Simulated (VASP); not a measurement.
# LiBiP2O7 (P2_1) in VASP: electric field gradients with r2SCAN

Aim: the electric field gradients of LiBiP2O7 with r2SCAN.

Everything below comes from runs of VASP 6.6.1. Logs are shortened: lines on timing, memory, paths and dates and some standing lists are left out, and cuts for length are marked.

### Step 1. The cell of the first run

Symmetry: P2_1, No. 4, monoclinic system. The conventional cell has a = 5.038 Å, b = 9.076 Å, c = 7.455 Å, α = 90.00°, β = 107.31°, γ = 90.00°. Within 2.6 Å of Li (site symmetry 1) lie 4 O at 1.95 to 2.16 Å. Bi (site symmetry 1) has 6 O at 2.23 to 2.51 Å within 2.9 Å. Within 2.0 Å of P (site symmetry 1) lie 4 O at 1.53 to 1.63 Å. Within 2.0 Å of P (site symmetry 1) lie 4 O at 1.53 to 1.62 Å. Within 2.2 Å of O (site symmetry 1) lie 2 P at 1.62 to 1.63 Å. Within 2.0 Å of O (site symmetry 1) lie 1 P at 1.53 Å. Within 2.0 Å of O (site symmetry 1) lie 1 P at 1.53 Å and 1 Li at 1.97 Å. O (site symmetry 1) has 1 P at 1.55 Å and 1 Li at 2.16 Å within 2.2 Å.

### Step 2. Electric field gradients, r2SCAN

Input file POSCAR:

```
LiBiP2O7
1.0
    5.0383460000      0.0000000000      0.0000000000
    0.0000000000      9.0757610000      0.0000000000
   -2.2176930000      0.0000000000      7.1178260000
Li Bi P O
2 2 4 14
Direct
    0.7997650000      0.2120780000      0.3488130000
    0.2002350000      0.7120780000      0.6511870000
    0.1970570000      0.0580440000      0.7293990000
    0.8029430000      0.5580440000      0.2706010000
    0.7855040000      0.2615330000      0.9225250000
    0.2144960000      0.7615330000      0.0774750000
    0.5877840000      0.8819690000      0.4393920000
    0.4122160000      0.3819690000      0.5606080000
    0.5923290000      0.3825940000      0.7809790000
    0.0670570000      0.2537200000      0.8849910000
    0.9329430000      0.7537200000      0.1150090000
    0.8032150000      0.3178840000      0.1186170000
    0.7767130000      0.7433090000      0.4776580000
    0.7572250000      0.0244560000      0.4640220000
    0.6155020000      0.3773400000      0.4431380000
    0.2232870000      0.2433090000      0.5223420000
    0.4076710000      0.8825940000      0.2190210000
    0.3612250000      0.6104180000      0.1189560000
    0.6387750000      0.1104180000      0.8810440000
    0.3844980000      0.8773400000      0.5568620000
    0.2427750000      0.5244560000      0.5359780000
    0.1967850000      0.8178840000      0.8813830000
```

Input file INCAR.step1:

```
ALGO = Normal
EDIFF = 1E-4
ENCUT = 520
GGA = PE
ISMEAR = -1
LASPH = True
LCHARG = False
LREAL = Auto
LWAVE = True
NBANDS = 87
NELM = 100
PREC = Accurate
SIGMA = 0.02
```

Input file INCAR.step2:

```
ALGO = Normal
EDIFF = 1E-8
ENCUT = 520
ISIF = 2
ISMEAR = -1
ISTART = 1
LASPH = True
LCHARG = False
LEFG = True
LMIXTAU = True
LREAL = Auto
LWAVE = False
METAGGA = R2SCAN
NBANDS = 87
NELM = 100
PREC = Accurate
SIGMA = 0.02
```

Input file KPOINTS:

```
k-points
0
Gamma
  4 3 3
```

Potentials or basis: VASP PAW PBE potentials, release 64 (Li_sv, Bi_d, P, O).

On the command line:

```bash
$ cat potpaw_PBE.64/Li_sv/POTCAR potpaw_PBE.64/Bi_d/POTCAR potpaw_PBE.64/P/POTCAR potpaw_PBE.64/O/POTCAR > POTCAR
$ cp INCAR.step1 INCAR
$ mpirun -np 1 vasp_std > vasp.out
$ cp INCAR.step2 INCAR
$ mpirun -np 1 vasp_std > vasp.out
```

OUTCAR:

```text
EDIFF = 1E-8
   ENCUT = 520
   ISIF = 2
   ISMEAR = -1
   ISTART = 1
   LASPH = True
   LREAL = Auto
   METAGGA = R2SCAN
   NELM = 100
   PREC = Accurate

 ion  position               nearest neighbor table
   1  0.800  0.212  0.349-  14 1.95  12 1.97  15 2.00  16 2.16   4 3.19   3 3.26
   2  0.200  0.712  0.651-  21 1.95  22 1.97  20 2.00  13 2.16   3 3.19   4 3.26
   3  0.197  0.058  0.729-  19 2.23  16 2.31  10 2.32  20 2.44  22 2.46  14 2.51   2 3.19   1 3.26
                             5 3.40   5 3.43
   4  0.803  0.558  0.271-  18 2.23  13 2.31  11 2.32  15 2.44  12 2.46  21 2.51   1 3.19   2 3.26
                             6 3.40   6 3.43
   5  0.786  0.262  0.923-  12 1.53  10 1.53  19 1.55   9 1.63   3 3.40   3 3.43
   6  0.214  0.762  0.077-  22 1.53  11 1.53  18 1.55  17 1.63   4 3.40   4 3.43
   7  0.588  0.882  0.439-  14 1.53  20 1.53  13 1.55  17 1.62
   8  0.412  0.382  0.561-  21 1.53  15 1.53  16 1.55   9 1.62
   9  0.592  0.383  0.781-   8 1.62   5 1.63
  10  0.067  0.254  0.885-   5 1.53   3 2.32
  11  0.933  0.754  0.115-   6 1.53   4 2.32
  12  0.803  0.318  0.119-   5 1.53   1 1.97   4 2.46
  13  0.777  0.743  0.478-   7 1.55   2 2.16   4 2.31
  14  0.757  0.024  0.464-   7 1.53   1 1.95   3 2.51
  15  0.616  0.377  0.443-   8 1.53   1 2.00   4 2.44
  16  0.223  0.243  0.522-   8 1.55   1 2.16   3 2.31
  17  0.408  0.883  0.219-   7 1.62   6 1.63
  18  0.361  0.610  0.119-   6 1.55   4 2.23
  19  0.639  0.110  0.881-   5 1.55   3 2.23
  20  0.384  0.877  0.557-   7 1.53   2 2.00   3 2.44
  21  0.243  0.524  0.536-   8 1.53   2 1.95   4 2.51
  22  0.197  0.818  0.881-   6 1.53   2 1.97   3 2.46

  LATTYP: Found a simple monoclinic cell.
 ALAT       =     5.0383460000
 B/A-ratio  =     1.8013373833
 C/A-ratio  =     1.4797132734
 COS(beta)  =    -0.2974649958

  Lattice vectors:

 A1 = (   5.0383460000,   0.0000000000,   0.0000000000)
 A2 = (   0.0000000000,   9.0757610000,   0.0000000000)
 A3 = (  -2.2176930000,   0.0000000000,   7.1178260000)

Analysis of symmetry for initial positions (statically):
=====================================================================
 Subroutine PRICEL returns:
 Original cell was already a primitive cell.

 Routine SETGRP: Setting up the symmetry group for a
 simple monoclinic supercell.

 Subroutine GETGRP returns: Found  2 space group operations
 (whereof  1 operations were pure point group operations)
 out of a pool of  4 trial point group operations.

The static configuration has the point symmetry C_1 .
 The point group associated with its full space group is C_2 .

Analysis of symmetry for dynamics (positions and initial velocities):
=====================================================================
 Subroutine PRICEL returns:
 Original cell was already a primitive cell.

 Routine SETGRP: Setting up the symmetry group for a
 simple monoclinic supercell.

 Subroutine GETGRP returns: Found  2 space group operations
 (whereof  1 operations were pure point group operations)
 out of a pool of  4 trial point group operations.

The dynamic configuration has the point symmetry C_1 .
 The point group associated with its full space group is C_2 .

 Subroutine INISYM returns: Found  2 space group operations
 (whereof  1 operations are pure point group operations),
 and found     1 'primitive' translations

----------------------------------------------------------------------------------------

                                     Primitive cell

  volume of cell :     325.4756

  direct lattice vectors                    reciprocal lattice vectors
     5.038346000  0.000000000  0.000000000     0.198477834  0.000000000  0.061839514
     0.000000000  9.075761000  0.000000000     0.000000000  0.110183598  0.000000000
    -2.217693000  0.000000000  7.117826000     0.000000000  0.000000000  0.140492336
[... 116 lines left out ...]
   NSW    =      0    number of steps for IOM
   IBRION =     -1    ionic relax: 0-MD 1-quasi-New 2-CG
   NFREE  =      0    steps in history (QN), initial steepest desc. (CG)
   ISIF   =      2    stress and relaxation
   ISYM   =      2    0-nonsym 1-usesym 2-fastsym
   POTIM  = 0.5000    time-step for ionic-motion
   TEBEG  =    0.0;   TEEND  =   0.0 temperature during run
   PSTRESS=    0.0 pullay stress
   NELECT =     140.0000    total number of electrons
   NUPDOWN=      -1.0000    fix difference up-down
   EMIN   =  10.00;   EMAX   =-10.00  energy-range for DOS
   EFERMI =   0.00;   METHOD = LEGACY
   ISMEAR =    -1;   SIGMA  =   0.02  broadening in eV -4-tet -1-fermi 0-gaus
   EFERMI_NEDOS =   21; number of points for ismear=-14 and -15
   IALGO  =     38    algorithm
   IMIX   =      4    mixing-type and parameters
     AMIX     =   0.40;   BMIX     =  1.00
     AMIX_MAG =   1.60;   BMIX_MAG =  1.00
  volume/ion in A,a.u.               =      14.79        99.84
  Fermi-wavevector in a.u.,A,eV,Ry     =   1.235790  2.335305 20.778506  1.527177
  Thomas-Fermi vector in A             =   2.370425
   LORBIT       =      0    0 simple, 1 ext, 2 COOP (PROOUT), +10 PAW based schemes
   METAGGA = R2SCAN    functional components
   LHFCALC =     F    Hartree Fock is set to
   AEXX    =    0.0000 exact exchange contribution
   IVDW    =     0    specifies the selected vdW correction
   LEPSILON=     F    determine dielectric tensor
   LRPA    =     F    only Hartree local field effects (RPA)
 non-spin polarized calculation
  energy-cutoff  :      520.00
  volume of cell :      325.48
 maximum number of plane-waves:      8785
 NGX is ok and might be reduce to    40
   NGX = 19   NGY = 33   NGZ = 27

 number of electron     139.9999977 magnetization

 Free energy of the ion-electron system (eV)
  ---------------------------------------------------
  ext. energy  EPLUGINS =         0.00000000
  ---------------------------------------------------
  free energy    TOTEN  =      -290.85265555 eV

  energy without entropy =     -290.85265555  energy(sigma->0) =     -290.85265555

 E-fermi :   1.4439     XC(G=0):  -9.2516

 val. band max:        0.9400683272   @ k =   0.0000   0.0000   0.0000
 cond. band min:       5.6310255750   @ k =   0.5000   0.0000   0.3333
 fundamental gap:      4.6909572478
 Fermi energy:         1.4439293356

 k-point     1 :       0.0000    0.0000    0.0000
  band No.  band energies     occupation
      1     -43.3522      2.00000
      2     -43.3522      2.00000
      3     -21.6737      2.00000
      4     -21.6311      2.00000
      5     -21.5997      2.00000
      6     -21.5887      2.00000
[... 1179 lines left out ...]
     81      10.3304      0.00000
     82      10.3652      0.00000
 [bands above 82 left out]

------------------------ aborting loop because EDIFF is reached ----------------------------------------

  FORCE on cell =-STRESS in cart. coord.  units (eV):
  Direction    XX          YY          ZZ          XY          YZ          ZX
  --------------------------------------------------------------------------------------
  -------------------------------------------------------------------------------------
  Total       -9.6545589     -9.3949925     -8.5274654      0.0000000      0.0000000      0.4954460
  in kB      -47.5252723    -46.2475374    -41.9770722      0.0000000      0.0000000      2.4388691
  external PRESSURE =     -45.2499606 kB  Pullay stress =       0.0000000 kB

 VOLUME and BASIS-vectors are now :
 -----------------------------------------------------------------------------
  energy-cutoff  :      520.00
  volume of cell :      325.48
      direct lattice vectors                 reciprocal lattice vectors
     5.038346000  0.000000000  0.000000000     0.198477834  0.000000000  0.061839514
     0.000000000  9.075761000  0.000000000     0.000000000  0.110183598  0.000000000
    -2.217693000  0.000000000  7.117826000     0.000000000  0.000000000  0.140492336

 POSITION                                       TOTAL-FORCE (eV/Angst)
 -----------------------------------------------------------------------------------
      3.25593      1.92477      2.48279        -0.044461     -0.017511      0.030933
     -0.43528      6.46265      4.63504         0.044461     -0.017511     -0.030933
     -0.62474      0.52679      5.19174         0.109525      0.106971      0.038085
      3.44539      5.06467      1.92609        -0.109525      0.106971     -0.038085
      1.91176      2.37361      6.56637         0.105752     -0.020401      0.131940
      0.90889      6.91149      0.55145        -0.105752     -0.020401     -0.131940
[... 14 lines left out ...]
      0.03455      4.75984      3.81500         0.333985     -0.504344      0.084034
     -0.96317      7.42292      6.27353        -0.113204     -0.277542      0.587563
 -----------------------------------------------------------------------------------
    total drift:                                0.000000     -0.089330      0.000005

  FREE ENERGIE OF THE ION-ELECTRON SYSTEM (eV)
  ---------------------------------------------------
  free  energy   TOTEN  =      -290.8526555526 eV

  energy  without entropy=     -290.8526555526  energy(sigma->0) =     -290.85265555

 Electric field gradients (V/A^2)
---------------------------------------------------------------------
 ion       V_xx      V_yy      V_zz      V_xy      V_xz      V_yz
---------------------------------------------------------------------
   1      -0.164     0.091     0.074    -0.005     0.424     0.223
   2      -0.164     0.091     0.074     0.005     0.424    -0.223
   3     -61.336   -41.639   102.975   -88.257   -30.800   -51.201
   4     -61.336   -41.639   102.975    88.257   -30.800    51.201
   5     -21.300    21.941    -0.642   -14.719    24.865   -38.993
   6     -21.300    21.941    -0.642    14.719    24.865    38.993
[... 14 lines left out ...]
  21     -12.138    43.598   -31.461   -66.399    27.202    -9.474
  22     -56.916    -8.841    65.758    11.968   -32.012   -41.692
---------------------------------------------------------------------

 Electric field gradients after diagonalization (V/A^2)
 (convention: |V_zz| > |V_xx| > |V_yy|)
----------------------------------------------------------------------
 ion       V_xx      V_yy      V_zz     asymmetry (V_yy - V_xx)/ V_zz
----------------------------------------------------------------------
   1       0.478     0.041    -0.519       0.841
   2       0.478     0.041    -0.519       0.841
   3     119.318    33.784  -153.103       0.559
   4     119.318    33.784  -153.103       0.559
   5     -40.551   -19.598    60.149       0.348
   6     -40.551   -19.598    60.149       0.348
[... 14 lines left out ...]
  21     -66.014   -26.061    92.075       0.434
  22     -64.835   -27.369    92.204       0.406
----------------------------------------------------------------------

           NMR quadrupolar parameters

 Cq : quadrupolar parameter    Cq=e*Q*V_zz/h
 eta: asymmetry parameters     (V_yy - V_xx)/ V_zz
 Q  : nuclear electric quadrupole moment in mb (millibarn)
----------------------------------------------------------------------
 ion       Cq(MHz)       eta       Q (mb)
----------------------------------------------------------------------
   1      -0.001       0.841       1.000
   2      -0.001       0.841       1.000
   3      -0.370       0.559       1.000
   4      -0.370       0.559       1.000
   5       0.145       0.348       1.000
   6       0.145       0.348       1.000
[... 14 lines left out ...]
  21       0.223       0.434       1.000
  22       0.223       0.406       1.000
----------------------------------------------------------------------
```

Wall time 50 min (1 thread of AMD EPYC 9R45 (Zen 5), shared host); peak memory 0.53 GiB.

What came out:

| Property | Result |
| --- | --- |
| Free energy | -290.8527 eV |
| Largest force | 0.660 eV/Å |
| Band gap on the k mesh | 4.69 eV (least direct gap 4.89 eV) |
| Largest electric field gradient by atom | Li -0.5; Bi -153.1; P +60.1, +54.4 (each value once); O +137.3, +89.1, +92.2, +99.9, +92.1, +95.1, +93.6 (each value once) V/Å² |

Forces in eV/Å, atoms in the order of the input:
```
Li  -0.044 -0.018  0.031
Li   0.044 -0.018 -0.031
Bi   0.110  0.107  0.038
Bi  -0.110  0.107 -0.038
P    0.106 -0.020  0.132
P   -0.106 -0.020 -0.132
P    0.017  0.056  0.092
P   -0.017  0.056 -0.092
O    0.069 -0.387 -0.185
O   -0.654 -0.011  0.041
O    0.654 -0.011 -0.041
O    0.113 -0.278 -0.588
O   -0.301  0.435 -0.223
O   -0.334 -0.504 -0.084
O   -0.487  0.019  0.352
O    0.301  0.435  0.223
O   -0.069 -0.387  0.185
O   -0.139  0.600  0.054
O    0.139  0.600 -0.054
O    0.487  0.019 -0.352
O    0.334 -0.504  0.084
O   -0.113 -0.278  0.588
```

Electric field gradients, principal values (V/Å²):
```
atom    least    middle  greatest (by size)
1 Li    0.041     0.478              -0.519
2 Li    0.041     0.478              -0.519
3 Bi   33.784   119.318            -153.103
4 Bi   33.784   119.318            -153.103
 5 P  -19.598   -40.551              60.149
 6 P  -19.598   -40.551              60.149
 7 P  -19.424   -34.953              54.377
 8 P  -19.424   -34.953              54.377
 9 O  -36.086  -101.185             137.271
10 O  -33.376   -55.772              89.148
11 O  -33.376   -55.772              89.148
12 O  -27.369   -64.835              92.204
13 O  -20.876   -78.987              99.862
14 O  -26.061   -66.014              92.075
15 O  -34.159   -60.936              95.095
16 O  -20.876   -78.987              99.862
17 O  -36.086  -101.185             137.271
18 O  -26.007   -67.547              93.554
19 O  -26.007   -67.547              93.554
20 O  -34.159   -60.936              95.095
21 O  -26.061   -66.014              92.075
22 O  -27.369   -64.835              92.204
```

Caveat: the cutoff is under 1.25 times the usual one of these potentials, so pressure, stress and relaxed cells hold a basis-set (Pulay) error; without QUAD_EFG the Cq values of the log hold for a quadrupole moment of 1 mb, not for the nuclei; the PAW data sets were made with another functional, which shifts forces and pressure a little; spin-orbit coupling is left out, which moves the levels of the heavy elements.
